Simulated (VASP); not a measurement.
Crystal: LiPb.

```
Pb Li
1.0
     3.52200    0.00000    0.00000
     0.00000    3.52200    0.00000
     0.00000    0.00000    3.52200
Pb Li
1 1
Direct
  0.00000 0.00000 0.00000
  0.50000 0.50000 0.50000
```

| Property | Result |
| --- | --- |
| Program | VASP 6.6.1 |
| Task | relaxation of cell and atoms |
| Functional | PBEsol0 |
| Potentials or basis | VASP PAW PBE potentials, release 64 (Pb, Li) |
| Cutoff | 580 eV |
| k mesh | 4 × 4 × 4 |
| Occupations | methfessel-paxton, width 0.2 eV |
| Spin | no spin polarisation |

At the start: pressure -1.4 GPa; volume 21.84 Å³/atom.

Question: How do energy, volume and symmetry change on relaxing?

Answer: Over 3 steps the energy falls by 3.8 meV/atom and the volume is 21.00 Å³/atom (-3.9 %); space group Pm-3m (No. 221, to 0.05 Å).

Step by step:
| step | energy change (eV) | largest force (eV/Å) | pressure (GPa) | volume (Å³) |
| --- | --- | --- | --- | --- |
| 1 | 0.0000 | 0.0000 | -1.44 | 43.69 |
| 2 | -0.0038 | 0.0000 | -1.04 | 43.19 |
| 3 | -0.0077 | 0.0000 | 0.03 | 42.00 |

Final structure:
```
Pb Li
1.0
     3.47589    0.00000    0.00000
     0.00000    3.47589    0.00000
     0.00000    0.00000    3.47589
Pb Li
1 1
Direct
  0.00000 0.00000 0.00000
  0.50000 0.50000 0.50000
```

Caveat: the k mesh is coarse (spacing up to 0.45 Å⁻¹), so the values aren't converged, least of all with exact exchange; the PAW data sets were made with another functional, which shifts forces and pressure a little.

The PBEsol0 cell relaxation behind this (2 atoms in its input) took 47 s on one MPI rank of Intel Xeon 6975P-C (Granite Rapids). The command was `mpirun -np 1 vasp_std > vasp.out`. The host was shared, so the time is rough.
